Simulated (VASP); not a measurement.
# InBi: the relaxed cell at several levels, part 2 of 3

Which functional gives the lattice of InBi as experiment finds it, and is a dearer one worth its cost? LASPH is on for some levels and off for others; the table marks which. The start is a cell from a database of measured crystal structures.

VASP 6.6.1, plane waves and PAW; the level of theory is named at each step.

Still holding for the runs below: The k-mesh is coarse for a metal.

So far. Step 2 (Relaxation with PBEsol): It ends with a largest force of 0.004 eV/Å and a pressure of 0.02 GPa. The volume lies -2.9 % from that of the database's start, which holds the thermal and zero-point expansion of its experiment. The conventional cell has a = 4.916 and c = 4.800 Å.

The database entry behind the starting cell differs from later determinations by our own check (an axis about 1.2 % long against later determinations), so it need not match the best structure at ambient conditions.

## (3) Relaxation with LDA

This step: LDA; plane waves and PAW (In_d, Bi_d) (VASP 6.6.1).

LDA, the lowest rung, knows the local density alone.

The input, INCAR:

```
SYSTEM = InBi
PREC = Accurate
ENCUT = 520
EDIFF = 1E-06
NELM = 100
ISMEAR = -1
SIGMA = 0.05
LREAL = .FALSE.
ALGO = Normal
GGA = CA
NBANDS = 34
LORBIT = 11
LWAVE = .FALSE.
LCHARG = .FALSE.
KPAR = 2
IBRION = 2
NSW = 60
ISIF = 3
EDIFFG = -0.01
```

The input, POSCAR:

```
InBi
1.0
    4.9720000000      0.0000000000      0.0000000000
    0.0000000000      4.9720000000      0.0000000000
    0.0000000000      0.0000000000      4.8300000000
In Bi
2 2
Direct
    0.0000000000      0.0000000000      0.0000000000
    0.5000000000      0.5000000000      0.0000000000
    0.0000000000      0.5000000000      0.3855000000
    0.5000000000      0.0000000000      0.6145000000
```

The input, KPOINTS:

```
Automatic mesh
0
Gamma
5 5 5
0 0 0
```

The projector-augmented-wave data sets are In_d and Bi_d (PBE family, release 64).

On the command line:

```
mpirun -np 2 vasp_std
```

What it wrote:

```text
[banner, memory and clock lines left out]
running    2 mpi-ranks, on    1 nodes
 distrk:  each k-point on    1 cores,    2 groups
 distr:  one band on    1 cores,    1 groups

 POSCAR found type information on POSCAR InBi
 POSCAR found :  2 types and       4 ions
 [... a notice as in an earlier step ...]

 LDA part: xc-table for (Slater(with rela. corr.)+CA(PZ))
 , standard interpolation
 POSCAR, INCAR and KPOINTS ok, starting setup
 FFT: planning ... GRIDC
 FFT: planning ... GRID_SOFT
 FFT: planning ... GRID
 WAVECAR not read
 entering main loop
       N       E                     dE             d eps       ncg     rms          rms(c)
DAV:   1     0.607296083377E+03    0.60730E+03   -0.28368E+04  1224   0.215E+03
DAV:   2     0.509945473872E+02   -0.55630E+03   -0.55073E+03  1232   0.538E+02
DAV:   3    -0.129802910554E+02   -0.63975E+02   -0.63472E+02  1412   0.210E+02
DAV:   4    -0.158065896551E+02   -0.28263E+01   -0.28205E+01  1434   0.475E+01
DAV:   5    -0.159687885353E+02   -0.16220E+00   -0.16218E+00  2028   0.960E+00    0.384E+00
DAV:   6    -0.158171453645E+02    0.15164E+00   -0.31079E-01  1434   0.738E+00    0.175E+00
DAV:   7    -0.157886827295E+02    0.28463E-01   -0.11268E-01  1628   0.363E+00    0.423E-01
DAV:   8    -0.157871929001E+02    0.14898E-02   -0.94290E-03  1618   0.103E+00    0.182E-01
DAV:   9    -0.157869423001E+02    0.25060E-03   -0.68460E-04  1938   0.192E-01    0.633E-02
DAV:  10    -0.157869368748E+02    0.54253E-05   -0.48972E-05  1490   0.684E-02    0.267E-02
DAV:  11    -0.157869372019E+02   -0.32713E-06   -0.61902E-06  1352   0.211E-02
   1 F= -.15786937E+02 E0= -.15783117E+02  d E =-.157869E+02
 curvature:   0.00 expect dE= 0.000E+00 dE for cont linesearch  0.000E+00
 trial: gam= 0.00000 g(F)=  0.129E-02 g(S)=  0.914E-01 ort = 0.000E+00 (trialstep = 0.100E+01)
 search vector abs. value=  0.926E-01
 bond charge predicted
       N       E                     dE             d eps       ncg     rms          rms(c)
DAV:   1    -0.180462346172E+02   -0.22593E+01   -0.58941E+01  1542   0.963E+01    0.847E+00
DAV:   2    -0.161070376180E+02    0.19392E+01   -0.49002E+00  1424   0.327E+01    0.305E+00
DAV:   3    -0.158243524104E+02    0.28269E+00   -0.11491E+00  1686   0.138E+01    0.841E-01
DAV:   4    -0.158200428668E+02    0.43095E-02   -0.53384E-02  1388   0.179E+00    0.307E-01
DAV:   5    -0.158204260569E+02   -0.38319E-03   -0.55658E-03  1564   0.493E-01    0.201E-01
DAV:   6    -0.158207673936E+02   -0.34134E-03   -0.84489E-04  1532   0.204E-01    0.271E-02
DAV:   7    -0.158207688175E+02   -0.14240E-05   -0.64171E-05  1538   0.835E-02    0.120E-02
DAV:   8    -0.158207674270E+02    0.13905E-05   -0.67536E-06  1150   0.212E-02    0.485E-03
DAV:   9    -0.158207673937E+02    0.33361E-07   -0.64013E-07   672   0.800E-03
   2 F= -.15820767E+02 E0= -.15817497E+02  d E =-.338302E-01
[... from here on, the cycles between the ionic steps are left out ...]
   3 F= -.15823832E+02 E0= -.15820456E+02  d E =-.368951E-01
   4 F= -.15829909E+02 E0= -.15826671E+02  d E =-.607649E-02
   5 F= -.15836059E+02 E0= -.15833107E+02  d E =-.122264E-01
   6 F= -.15836081E+02 E0= -.15833144E+02  d E =-.122482E-01
   7 F= -.15837436E+02 E0= -.15834375E+02  d E =-.135559E-02
   8 F= -.15838732E+02 E0= -.15835467E+02  d E =-.265107E-02
   9 F= -.15839445E+02 E0= -.15835775E+02  d E =-.336487E-02
  10 F= -.15839530E+02 E0= -.15835962E+02  d E =-.344933E-02
  11 F= -.15838954E+02 E0= -.15835363E+02  d E =0.575403E-03
  12 F= -.15839663E+02 E0= -.15836088E+02  d E =-.133041E-03
  13 F= -.15839663E+02 E0= -.15836089E+02  d E =-.132898E-03
 curvature:  -0.51 expect dE=-0.102E-04 dE for cont linesearch -0.432E-06
 ZBRENT: accuracy reached
 trial: gam= 0.02095 g(F)=  0.123E-04 g(S)=  0.781E-05 ort = 0.222E-04 (trialstep = 0.203E+01)
 search vector abs. value=  0.213E-04
 bond charge predicted
       N       E                     dE             d eps       ncg     rms          rms(c)
DAV:   1    -0.158397508798E+02   -0.87796E-04   -0.24945E-02  1434   0.868E-01    0.626E-02
DAV:   2    -0.158397341095E+02    0.16770E-04   -0.91658E-04  1800   0.283E-01    0.383E-02
DAV:   3    -0.158396849226E+02    0.49187E-04   -0.98500E-05  1882   0.117E-01    0.619E-03
DAV:   4    -0.158396869478E+02   -0.20252E-05   -0.26952E-05  1358   0.509E-02    0.540E-03
DAV:   5    -0.158396867868E+02    0.16097E-06   -0.15607E-06   662   0.150E-02
  14 F= -.15839687E+02 E0= -.15836128E+02  d E =-.239862E-04
 trial-energy change:   -0.000024  1 .order   -0.000029   -0.000042   -0.000016
 step:   3.3518(harm=  3.3518)  dis= 0.00195  next Energy=   -15.839697 (dE=-0.345E-04)
 reached required accuracy - stopping structural energy minimisation
```

It took 97 s on 2 MPI ranks of Intel Xeon 6975P-C (Granite Rapids), shared host; peak memory 0.44 GiB.

OUTCAR, selected parts (step 3):

```text
 Found     18 irreducible k-points:

   NELECT =      56.0000    total number of electrons

 E-fermi :   7.1924

 k-point     1 :       0.0000    0.0000    0.0000
  band No.  band energies     occupation
    ...
     23       2.7917      2.00000
     24       3.8214      2.00000
     25       3.8214      2.00000
     26       4.6355      2.00000
     27       5.0358      2.00000
     28       8.2060      0.00000
     29       8.5664      0.00000
     30       8.5664      0.00000
     31      10.5591      0.00000
     32      10.5591      0.00000
    ...

 k-point     2 :       0.2000    0.0000    0.0000
  band No.  band energies     occupation
    ...
     24       2.8332      2.00000
     25       4.1216      2.00000
     26       5.0994      2.00000
     27       6.6167      1.99998
     28       6.7667      1.99960
     29       7.7620      0.00002
     30       9.3333      0.00000
     31       9.5374      0.00000
     32      10.3805      0.00000
     33      10.8292      0.00000
    ...

  Total       -0.0121537     -0.0121537     -0.0023171      0.0000000      0.0000000      0.0000000
  in kB       -0.1719893     -0.1719893     -0.0327905      0.0000000      0.0000000      0.0000000
  external PRESSURE =      -0.1255897 kB  Pullay stress =       0.0000000 kB

  energy-cutoff  :      520.00
  volume of cell :      113.22
      direct lattice vectors                 reciprocal lattice vectors
     4.871937925  0.000000000  0.000000000     0.205257131  0.000000000  0.000000000
     0.000000000  4.871937925  0.000000000     0.000000000  0.205257131 -0.000000000
     0.000000000  0.000000000  4.769940923     0.000000000 -0.000000000  0.209646202

 POSITION                                       TOTAL-FORCE (eV/Angst)
 -----------------------------------------------------------------------------------
      0.00000      0.00000      4.76994         0.000000      0.000000      0.000000
      2.43597      2.43597      4.76994         0.000000     -0.000000      0.000000
      4.87194      2.43597      1.91005         0.000000      0.000000      0.004323
      2.43597      0.00000      2.85989         0.000000     -0.000000     -0.004323
 -----------------------------------------------------------------------------------
    total drift:                               -0.000000      0.000000     -0.000000

  FREE ENERGIE OF THE ION-ELECTRON SYSTEM (eV)
  ---------------------------------------------------
  free  energy   TOTEN  =       -15.8396867868 eV

  energy  without entropy=      -15.8325701165  energy(sigma->0) =      -15.83612845

 total charge
# of ion       s       p       d       tot
------------------------------------------
    1        0.998   0.531   9.862  11.391
    2        0.998   0.531   9.862  11.391
    3        1.536   1.364   9.922  12.823
    4        1.536   1.364   9.922  12.823
--------------------------------------------------
tot          5.069   3.791  39.568  48.427

[... 9 parts as in an earlier step ...]

[... 5 further parts left out ...]
```

CONTCAR:

```
InBi
   1.00000000000000
     4.8719379252050974    0.0000000000000000    0.0000000000000000
     0.0000000000000000    4.8719379252050974    0.0000000000000000
     0.0000000000000000    0.0000000000000000    4.7699409233334880
  In              Bi
     2     2
Direct
     0.0000000000000000    0.0000000000000000    1.0000000000000000
     0.5000000000000000    0.5000000000000000    1.0000000000000000
     1.0000000000000000    0.5000000000000000    0.4004348548846617
     0.5000000000000000    0.0000000000000000    0.5995651451153381
```

The PAW data sets were made with PBE, though LDA sets exist; this is a small mismatch.

The steps of the relaxation:

```
step  energy less that of the first step (eV)  largest force (eV/Å)  pressure (GPa)  volume (Å³)
   1                                   0.0000                0.1157           -2.08       119.40
   2                                  -0.0338                0.2821            0.85       112.83
   3                                  -0.0369                0.2442            0.14       114.26
   4                                  -0.0430                0.1855            0.10       114.13
   5                                  -0.0491                0.0594            0.01       113.83
   6                                  -0.0491                0.0523           -0.01       113.82
   7                                  -0.0505                0.0409           -0.01       113.76
   8                                  -0.0518                0.0256           -0.05       113.67
   9                                  -0.0525                0.0042           -0.16       113.49
  10                                  -0.0526                0.0054           -0.14       113.54
  11                                  -0.0520                0.0203            0.33       112.51
  12                                  -0.0527                0.0104            0.01       113.23
  13                                  -0.0527                0.0113            0.00       113.24
  14                                  -0.0527                0.0043           -0.01       113.22
```

```
conventional cell, symmetrised  before  after  change
                         a (Å)   4.972  4.872  -2.0 %
                         b (Å)   4.972  4.872  -2.0 %
                         c (Å)   4.830  4.770  -1.2 %
              volume (Å³/atom)   29.85  28.30  -5.2 %
```

The atoms that moved most (Å, as changes of fractional coordinates times the final cell):

```
atom     dx     dy      dz  length
 Bi4  0.000  0.000  -0.071   0.071
 Bi3  0.000  0.000   0.071   0.071
```

The relaxed structure:

```xyz
4
Lattice="4.8719 0.0000 0.0000 0.0000 4.8719 0.0000 0.0000 0.0000 4.7699" Properties=species:S:1:pos:R:3 pbc="T T T"
In    0.0000    0.0000    0.0000
In    2.4360    2.4360    0.0000
Bi    0.0000    2.4360    1.9101
Bi    2.4360    0.0000    2.8599
```

This step gave:

| Quantity | Value |
| --- | --- |
| free energy (TOTEN) | -15.84 eV |
| energy at zero smearing | -15.84 eV |
| Fermi energy | 7.192 eV |
| pressure | -0.01256 GPa |
| SCF cycles over all ionic steps | 95 |

It ends at 28.30 Å³/atom, -5.2 % from the start, with -0.01 GPa left. The conventional cell has a = 4.872 and c = 4.770 Å.

## (4) Relaxation with PBE

This step: PBE; plane waves and PAW (In_d, Bi_d) (VASP 6.6.1).

PBE, the usual starting point, adds the gradient of the density.

Changes to INCAR since step 3:

```diff
@@ -9,3 +9,3 @@
 ALGO = Normal
-GGA = CA
+GGA = PE
 NBANDS = 34
```

POSCAR is that of step 3.

KPOINTS is that of step 3.

On the command line:

```
mpirun -np 2 vasp_std
```

What it wrote:

```text
[banner, memory and clock lines left out]
running    2 mpi-ranks, on    1 nodes
[...]
LDA part: xc-table for (Slater+PW92), standard interpolation
 POSCAR, INCAR and KPOINTS ok, starting setup
[...]
entering main loop
       N       E                     dE             d eps       ncg     rms          rms(c)
DAV:   1     0.607840068637E+03    0.60784E+03   -0.28502E+04  1224   0.216E+03
DAV:   2     0.542105271899E+02   -0.55363E+03   -0.54806E+03  1232   0.542E+02
DAV:   3    -0.100177967711E+02   -0.64228E+02   -0.63739E+02  1408   0.210E+02
DAV:   4    -0.128509057127E+02   -0.28331E+01   -0.28272E+01  1424   0.474E+01
[...]
DAV:  10    -0.129526265639E+02    0.31104E-05   -0.27119E-05  1532   0.464E-02    0.848E-03
DAV:  11    -0.129526254171E+02    0.11468E-05   -0.25526E-06  1028   0.121E-02    0.296E-03
DAV:  12    -0.129526250147E+02    0.40237E-06   -0.78716E-07   706   0.906E-03
   1 F= -.12952625E+02 E0= -.12948976E+02  d E =-.129526E+02
[... from here on, the cycles between the ionic steps are left out ...]
   2 F= -.12991095E+02 E0= -.12987248E+02  d E =-.384701E-01
   3 F= -.12993078E+02 E0= -.12989277E+02  d E =-.404532E-01
   4 F= -.12996556E+02 E0= -.12992940E+02  d E =-.347820E-02
   5 F= -.12999914E+02 E0= -.12996669E+02  d E =-.683540E-02
   6 F= -.12999953E+02 E0= -.12996746E+02  d E =-.687476E-02
   7 F= -.12999945E+02 E0= -.12996761E+02  d E =-.686664E-02
   8 F= -.12999952E+02 E0= -.12996757E+02  d E =-.687391E-02
   9 F= -.13000316E+02 E0= -.12997054E+02  d E =-.363976E-03
  10 F= -.13000846E+02 E0= -.12997370E+02  d E =-.894245E-03
  11 F= -.13001066E+02 E0= -.12997555E+02  d E =-.219825E-03
  12 F= -.13001225E+02 E0= -.12997650E+02  d E =-.378584E-03
[...]
reached required accuracy - stopping structural energy minimisation
```

The job ended after 91 s (2 MPI ranks; peak memory 0.52 GiB; 3 min of CPU time).

Parts of OUTCAR (step 4):

```text
  Total        0.0291327      0.0291327     -0.0010493      0.0000000      0.0000000      0.0000000
  in kB        0.3776825      0.3776825     -0.0136029      0.0000000      0.0000000      0.0000000
  external PRESSURE =       0.2472541 kB  Pullay stress =       0.0000000 kB

 POSITION                                       TOTAL-FORCE (eV/Angst)
 -----------------------------------------------------------------------------------
      0.00000      0.00000     -0.00000         0.000000      0.000000      0.000000
      2.50025      2.50025     -0.00000        -0.000000     -0.000000      0.000000
      0.00000      2.50025      1.96255         0.000000     -0.000000      0.001648
      2.50025     -0.00000      2.97986         0.000000      0.000000     -0.001648
 -----------------------------------------------------------------------------------
    total drift:                               -0.000000     -0.000000      0.000000

  FREE ENERGIE OF THE ION-ELECTRON SYSTEM (eV)
  ---------------------------------------------------
  free  energy   TOTEN  =       -13.0012249399 eV

  energy  without entropy=      -12.9940749016  energy(sigma->0) =      -12.99764992

[... 2 parts as in an earlier step ...]

[... 2 further parts left out ...]
[key lines of the parts left out:]
E-fermi :   6.4922
```

The steps of the relaxation:

```
step  energy less that of the first step (eV)  largest force (eV/Å)  pressure (GPa)  volume (Å³)
   1                                   0.0000                0.3485            2.10       119.40
   2                                  -0.0385                0.0877           -0.61       126.27
   3                                  -0.0405                0.1338           -0.15       124.95
   4                                  -0.0439                0.1039           -0.08       124.70
   5                                  -0.0473                0.0464            0.01       124.19
   6                                  -0.0473                0.0394           -0.02       124.13
   7                                  -0.0473                0.0354            0.00       124.10
   8                                  -0.0473                0.0385            0.01       124.11
   9                                  -0.0477                0.0282           -0.04       124.14
  10                                  -0.0482                0.0004           -0.16       124.23
  11                                  -0.0484                0.0004           -0.09       124.01
  12                                  -0.0486                0.0016            0.02       123.58
```

```
conventional cell, symmetrised  before  after  change
                         a (Å)   4.972  5.000  +0.6 %
                         b (Å)   4.972  5.000  +0.6 %
                         c (Å)   4.830  4.942  +2.3 %
              volume (Å³/atom)   29.85  30.90  +3.5 %
```

The atoms that moved most (Å, as changes of fractional coordinates times the final cell):

```
atom     dx     dy      dz  length
 Bi4  0.000  0.000  -0.057   0.057
 Bi3  0.000  0.000   0.057   0.057
```

Final coordinates:

```xyz
4
Lattice="5.0005 0.0000 0.0000 0.0000 5.0005 0.0000 0.0000 0.0000 4.9424" Properties=species:S:1:pos:R:3 pbc="T T T"
In    0.0000    0.0000    0.0000
In    2.5002    2.5002    0.0000
Bi    0.0000    2.5002    1.9625
Bi    2.5002    0.0000    2.9799
```

It ends at 30.90 Å³/atom, +3.5 % from the start, with 0.02 GPa left. The conventional cell has a = 5.000 and c = 4.942 Å.

(Part 2 of 3 ends here.)

[Lines on the potential files, build, host, timing and source positions are cut from VASP's logs without a mark.]

[Logs are printed without paths, hosts, clocks, repeated set-up lines and the standing remarks that a program may print on its own settings, such as how far it seeks lower states.]

[Hosts, paths, dates, database ids (printed as entryN), source tags and the programs' standing remarks are cut or masked in the printed files.]

[A measured line is paired with the nearest computed mode of its activity, which favours agreement.]

[In band tables of VASP the shares of atoms and orbitals are scaled to a sum of 1 inside the atoms' spheres.]
